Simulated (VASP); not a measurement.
# KVF3 (Pm-3m) in VASP: a series of runs

The runs below take KVF3 through single point, with r2SCAN.

All numbers are computed with VASP 6.6.1; they aren't measurements. Logs are shortened: lines on timing, memory, paths and dates and some standing lists are left out, and cuts for length are marked.

**1. The cell of the first run**

The structure is cubic, space group Pm-3m (No. 221). The conventional cell has a = 4.043 Å, b = 4.043 Å, c = 4.043 Å, α = 90.00°, β = 90.00°, γ = 90.00°. K (site symmetry m-3m) has 12 F at 2.86 Å and 8 V at 3.50 Å within 3.8 Å. Within 2.7 Å of V (site symmetry m-3m) lie 6 F at 2.02 Å. F (site symmetry 4/mmm) has 2 V at 2.02 Å within 2.7 Å.

**2. Single point, r2SCAN, collinear spin, ferromagnetic start (13.22 Å³/atom)**

File POSCAR:

```
KVF3
1.0
    4.0428637855      0.0000000000      0.0000000000
    0.0000000000      4.0428637855      0.0000000000
    0.0000000000      0.0000000000      4.0428637855
K V F
1 1 3
Direct
    0.0000000000      0.0000000000      0.0000000000
    0.5000000000      0.5000000000      0.5000000000
    0.5000000000      0.5000000000      0.0000000000
    0.0000000000      0.5000000000      0.5000000000
    0.5000000000      0.0000000000      0.5000000000
```

File INCAR.step1:

```
SYSTEM = KVF3
PREC = Accurate
ENCUT = 520
ISMEAR = 0
SIGMA = 0.02
LREAL = .False.
LASPH = .True.
NELM = 150
ISPIN = 2
MAGMOM = 0 2.48 0 0 0
LMAXMIX = 4
NBANDS = 34
GGA = PE
ALGO = Normal
EDIFF = 1E-4
LWAVE = .True.
LCHARG = .False.
```

File INCAR.step2:

```
SYSTEM = KVF3
PREC = Accurate
ENCUT = 520
EDIFF = 1E-6
ISMEAR = 0
SIGMA = 0.02
LREAL = .False.
LASPH = .True.
NELM = 150
ALGO = Normal
ISIF = 2
LWAVE = .False.
LCHARG = .True.
ISPIN = 2
MAGMOM = 0 2.48 0 0 0
LORBIT = 11
LMAXMIX = 4
METAGGA = R2SCAN
LMIXTAU = .True.
LELF = .True.
LVHAR = .True.
NBANDS = 34
ISTART = 1
```

File KPOINTS:

```
Automatic mesh
0
Gamma
  8 8 8
  0 0 0
```

Potentials or basis: VASP PAW PBE potentials, release 64 (K_sv, V_sv, F).

On the command line:

```bash
$ cat potpaw_PBE.64/K_sv/POTCAR potpaw_PBE.64/V_sv/POTCAR potpaw_PBE.64/F/POTCAR > POTCAR
$ cp INCAR.step1 INCAR
$ mpirun -np 1 vasp_std > vasp.out
$ cp INCAR.step2 INCAR
$ mpirun -np 1 vasp_std > vasp.out
```

OUTCAR:

```text
SYSTEM = KVF3
   PREC = Accurate
   ENCUT = 520
   EDIFF = 1E-6
   ISMEAR = 0
   LREAL = .False.
   LASPH = .True.
   NELM = 150
   ISIF = 2
   ISPIN = 2
   LORBIT = 11
   METAGGA = R2SCAN
   ISTART = 1

 ion  position               nearest neighbor table
   1  0.000  0.000  0.000-
   2  0.500  0.500  0.500-   3 2.02   4 2.02   5 2.02   3 2.02   5 2.02   4 2.02
   3  0.500  0.500  0.000-   2 2.02   2 2.02
   4  0.000  0.500  0.500-   2 2.02   2 2.02
   5  0.500  0.000  0.500-   2 2.02   2 2.02

  LATTYP: Found a simple cubic cell.
 ALAT       =     4.0428637855

  Lattice vectors:

 A1 = (   4.0428637855,   0.0000000000,   0.0000000000)
 A2 = (   0.0000000000,   4.0428637855,   0.0000000000)
 A3 = (   0.0000000000,   0.0000000000,   4.0428637855)

Analysis of symmetry for initial positions (statically):
=====================================================================
 Subroutine PRICEL returns:
 Original cell was already a primitive cell.

 Routine SETGRP: Setting up the symmetry group for a
 simple cubic supercell.

 Subroutine GETGRP returns: Found 48 space group operations
 (whereof 48 operations were pure point group operations)
 out of a pool of 48 trial point group operations.

The static configuration has the point symmetry O_h .

Analysis of symmetry for dynamics (positions and initial velocities):
=====================================================================
 Subroutine PRICEL returns:
 Original cell was already a primitive cell.

 Routine SETGRP: Setting up the symmetry group for a
 simple cubic supercell.

 Subroutine GETGRP returns: Found 48 space group operations
 (whereof 48 operations were pure point group operations)
 out of a pool of 48 trial point group operations.

The dynamic configuration has the point symmetry O_h .

Analysis of structural, dynamic, and magnetic symmetry:
=====================================================================
 Subroutine PRICEL returns:
 Original cell was already a primitive cell.

 Routine SETGRP: Setting up the symmetry group for a
 simple cubic supercell.

 Subroutine GETGRP returns: Found 48 space group operations
 (whereof 48 operations were pure point group operations)
 out of a pool of 48 trial point group operations.

The overall configuration has the point symmetry O_h .

 Subroutine INISYM returns: Found 48 space group operations
 (whereof 48 operations are pure point group operations),
 and found     1 'primitive' translations

----------------------------------------------------------------------------------------

                                     Primitive cell

  volume of cell :      66.0796

  direct lattice vectors                    reciprocal lattice vectors
     4.042863785  0.000000000  0.000000000     0.247349417  0.000000000  0.000000000
     0.000000000  4.042863785  0.000000000     0.000000000  0.247349417  0.000000000
     0.000000000  0.000000000  4.042863785     0.000000000  0.000000000  0.247349417

  length of vectors
     4.042863785  4.042863785  4.042863785     0.247349417  0.247349417  0.247349417

  position of ions in fractional coordinates (direct lattice)
     0.000000000  0.000000000  0.000000000
     0.500000000  0.500000000  0.500000000
     0.500000000  0.500000000  0.000000000
     0.000000000  0.500000000  0.500000000
     0.500000000  0.000000000  0.500000000

  ion indices of the primitive-cell ions
   primitive index   ion index
                 1           1
                 2           2
                 3           3
                 4           4
                 5           5

----------------------------------------------------------------------------------------

 KPOINTS: Automatic mesh

Automatic generation of k-mesh.
 Grid dimensions read from file:
 generate k-points for:    8    8    8

 Generating k-lattice:

  Cartesian coordinates                     Fractional coordinates (reciprocal lattice)
     0.030918677  0.000000000  0.000000000     0.125000000  0.000000000  0.000000000
     0.000000000  0.030918677  0.000000000     0.000000000  0.125000000  0.000000000
     0.000000000  0.000000000  0.030918677     0.000000000  0.000000000  0.125000000

  Length of vectors
     0.030918677  0.030918677  0.030918677

  Shift w.r.t. Gamma in fractional coordinates (k-lattice)
     0.000000000  0.000000000  0.000000000

 Subroutine IBZKPT returns following result:
 ===========================================

 Found     35 irreducible k-points:

 Following reciprocal coordinates:
            Coordinates               Weight
  0.000000  0.000000  0.000000      1.000000
  0.125000  0.000000  0.000000      6.000000
  0.250000  0.000000  0.000000      6.000000
  0.375000  0.000000  0.000000      6.000000
  0.500000  0.000000  0.000000      3.000000
  0.125000  0.125000  0.000000     12.000000
[... 16 lines left out ...]
  0.375000  0.375000  0.125000     24.000000
  0.500000  0.375000  0.125000     24.000000
 [... further k-points ...]
   k-points           NKPTS =     35   k-points in BZ     NKDIM =     35   number of bands    NBANDS=     34
   number of dos      NEDOS =    301   number of ions     NIONS =      5
   total plane-waves  NPLWV =  27000
   dimension x,y,z NGX =    30 NGY =   30 NGZ =   30
   dimension x,y,z NGXF=    60 NGYF=   60 NGZF=   60
   ions per type =               1   1   3
   NGX,Y,Z   is equivalent  to a cutoff of  12.34, 12.34, 12.34 a.u.
   NGXF,Y,Z  is equivalent  to a cutoff of  24.67, 24.67, 24.67 a.u.
 SYSTEM =  KVF3
   PREC   = accura    normal or accurate (medium, high low for compatibility)
   ISTART =      1    job   : 0-new  1-cont  2-samecut
   ICHARG =      0    charge: 1-file 2-atom 10-const
   ISPIN  =      2    spin polarized calculation?
   LNONCOLLINEAR =      F non collinear calculations
   LSORBIT =      F    spin-orbit coupling
   LASPH  =      T    aspherical Exc in radial PAW
   ENCUT  =  520.0 eV  38.22 Ry    6.18 a.u.   7.52  7.52  7.52*2*pi/ulx,y,z
   NELM   =    150;   NELMIN=  2; NELMDL=  0     # of ELM steps
   EDIFF  = 0.1E-05   stopping-criterion for ELM
   LREAL  =      F    real-space projection
   EDIFFG = 0.1E-04   stopping-criterion for IOM
   NSW    =      0    number of steps for IOM
   IBRION =     -1    ionic relax: 0-MD 1-quasi-New 2-CG
   NFREE  =      0    steps in history (QN), initial steepest desc. (CG)
   ISIF   =      2    stress and relaxation
   ISYM   =      2    0-nonsym 1-usesym 2-fastsym
   POTIM  = 0.5000    time-step for ionic-motion
   TEBEG  =    0.0;   TEEND  =   0.0 temperature during run
   PSTRESS=    0.0 pullay stress
   NELECT =      43.0000    total number of electrons
   NUPDOWN=      -1.0000    fix difference up-down
   EMIN   =  10.00;   EMAX   =-10.00  energy-range for DOS
   EFERMI =   0.00;   METHOD = LEGACY
   ISMEAR =     0;   SIGMA  =   0.02  broadening in eV -4-tet -1-fermi 0-gaus
   EFERMI_NEDOS =   21; number of points for ismear=-14 and -15
   IALGO  =     38    algorithm
   IMIX   =      4    mixing-type and parameters
     AMIX     =   0.40;   BMIX     =  1.00
     AMIX_MAG =   1.60;   BMIX_MAG =  1.00
  volume/ion in A,a.u.               =      13.22        89.19
  Fermi-wavevector in a.u.,A,eV,Ry     =   1.418650  2.680859 27.382641  2.012567
  Thomas-Fermi vector in A             =   2.539753
   LORBIT       =     11    0 simple, 1 ext, 2 COOP (PROOUT), +10 PAW based schemes
   METAGGA = R2SCAN    functional components
   LHFCALC =     F    Hartree Fock is set to
   AEXX    =    0.0000 exact exchange contribution
   IVDW    =     0    specifies the selected vdW correction
   LEPSILON=     F    determine dielectric tensor
   LRPA    =     F    only Hartree local field effects (RPA)
 spin polarized calculation
 Gauss-broadening in eV      SIGMA  =   0.02
  energy-cutoff  :      520.00
  volume of cell :       66.08
 maximum number of plane-waves:      1800
   NGX = 15   NGY = 15   NGZ = 15

 number of electron      42.9999949 magnetization       3.0000004

 Free energy of the ion-electron system (eV)
  ---------------------------------------------------
  ext. energy  EPLUGINS =         0.00000000
  ---------------------------------------------------
  free energy    TOTEN  =       -44.76715130 eV

  energy without entropy =      -44.76715130  energy(sigma->0) =      -44.76715130

 E-fermi :   5.2375     XC(G=0): -10.6118

 val. band max:        5.0232716961   @ k =   0.5000   0.5000   0.5000
 cond. band min:       6.6114387773   @ k =   0.0000   0.0000   0.0000
 fundamental gap:      1.5881670812
 Fermi energy:         5.2375306105

 spin component 1

 k-point     1 :       0.0000    0.0000    0.0000
  band No.  band energies     occupation
      1     -62.3128      1.00000
      2     -35.2575      1.00000
      3     -35.2574      1.00000
      4     -35.2571      1.00000
      5     -28.1415      1.00000
      6     -22.7081      1.00000
[... 853 lines left out ...]
     32      13.6285      0.00000
     33      14.5912      0.00000

 [... further k-points ...]

 spin component 2

 k-point     1 :       0.0000    0.0000    0.0000
  band No.  band energies     occupation
      1     -59.1787      1.00000
      2     -32.0683      1.00000
      3     -32.0683      1.00000
      4     -32.0683      1.00000
      5     -28.1391      1.00000
      6     -22.6183      1.00000
[... 853 lines left out ...]
     32      13.7485      0.00000
     33      14.9660      0.00000

 [... further k-points ...]

 [bands above 33 left out]

------------------------ aborting loop because EDIFF is reached ----------------------------------------

  FORCE on cell =-STRESS in cart. coord.  units (eV):
  Direction    XX          YY          ZZ          XY          YZ          ZX
  --------------------------------------------------------------------------------------
  -------------------------------------------------------------------------------------
  Total        2.5225849      2.5225849      2.5225849     -0.0000000     -0.0000000      0.0000000
  in kB       61.1630369     61.1630369     61.1630369     -0.0000000     -0.0000000      0.0000000
  external PRESSURE =      61.1630369 kB  Pullay stress =       0.0000000 kB

 VOLUME and BASIS-vectors are now :
 -----------------------------------------------------------------------------
  energy-cutoff  :      520.00
  volume of cell :       66.08
      direct lattice vectors                 reciprocal lattice vectors
     4.042863785  0.000000000  0.000000000     0.247349417  0.000000000  0.000000000
     0.000000000  4.042863785  0.000000000     0.000000000  0.247349417  0.000000000
     0.000000000  0.000000000  4.042863785     0.000000000  0.000000000  0.247349417

 POSITION                                       TOTAL-FORCE (eV/Angst)
 -----------------------------------------------------------------------------------
      0.00000      0.00000      0.00000         0.000000      0.000000      0.000000
      2.02143      2.02143      2.02143         0.000000      0.000000      0.000000
      2.02143      2.02143      0.00000         0.000000      0.000000      0.000000
      0.00000      2.02143      2.02143         0.000000      0.000000      0.000000
      2.02143      0.00000      2.02143         0.000000      0.000000      0.000000
 -----------------------------------------------------------------------------------
    total drift:                                0.000000      0.000000     -0.000000

  FREE ENERGIE OF THE ION-ELECTRON SYSTEM (eV)
  ---------------------------------------------------
  free  energy   TOTEN  =       -44.7671512982 eV

  energy  without entropy=      -44.7671512982  energy(sigma->0) =      -44.76715130

 total charge

# of ion       s       p       d       tot
------------------------------------------
    1        1.956   5.682   0.024   7.662
    2        2.136   6.138   3.189  11.463
    3        1.735   4.425   0.000   6.160
    4        1.735   4.425   0.000   6.160
    5        1.735   4.425   0.000   6.160
--------------------------------------------------
tot          9.297  25.095   3.214  37.606

 magnetization (x)

# of ion       s       p       d       tot
------------------------------------------
    1       -0.000  -0.000   0.003   0.002
    2        0.013   0.012   2.663   2.688
    3        0.000   0.029   0.000   0.029
    4        0.000   0.029   0.000   0.029
    5        0.000   0.029   0.000   0.029
--------------------------------------------------
tot          0.014   0.098   2.665   2.777
```

Wall time 4.3 min (1 thread of Intel Xeon 6975P-C (Granite Rapids), shared host); peak memory 0.28 GiB.

What came out:

| Property | Result |
| --- | --- |
| Free energy | -44.7672 eV |
| Pressure | 6.1 GPa |
| Band gap on the k mesh | 1.59 eV (least direct gap 2.44 eV) |
| Net moment | 3.00 μB per cell |
| Site moments | K +0.00; V +2.69; F +0.03 μB |
| Valence electrons inside the program's atomic spheres | K 7.66; V 11.46; F 6.16 |

Levels at points of the mesh, in eV from the valence-band top:
Spin up:
```tsv
k point	band 21	band 22	band 23	band 24	band 25	band 26
(0.00, 0.00, 0.00)	-1.31	-1.31	-1.31	1.59	2.02	2.02
(0.50, 0.00, 0.00)	-1.24	-0.53	-0.53	2.09	2.87	4.18
(0.50, 0.50, 0.00)	-0.52	-0.52	-0.02	2.42	4.33	5.45
(0.50, 0.50, 0.50)	0.00	0.00	0.00	4.34	4.34	4.83
```
Spin down:
```csv
k point,band 17,band 18,band 19,band 20,band 21,band 22,band 23,band 24
"(0.00, 0.00, 0.00)",-7.16,-6.91,-6.91,-6.91,2.01,2.64,2.64,2.64
"(0.50, 0.00, 0.00)",-7.49,-7.38,-7.08,-7.08,2.87,3.35,3.57,3.57
"(0.50, 0.50, 0.00)",-7.64,-7.38,-7.38,-6.57,3.50,3.50,3.64,4.09
"(0.50, 0.50, 0.50)",-8.33,-6.55,-6.55,-6.55,4.21,4.21,4.21,5.11
```

Caveat: the cell stands under pressure; the PAW data sets were made with another functional, which shifts forces and pressure a little.

(Part 1 of 2 ends here.)
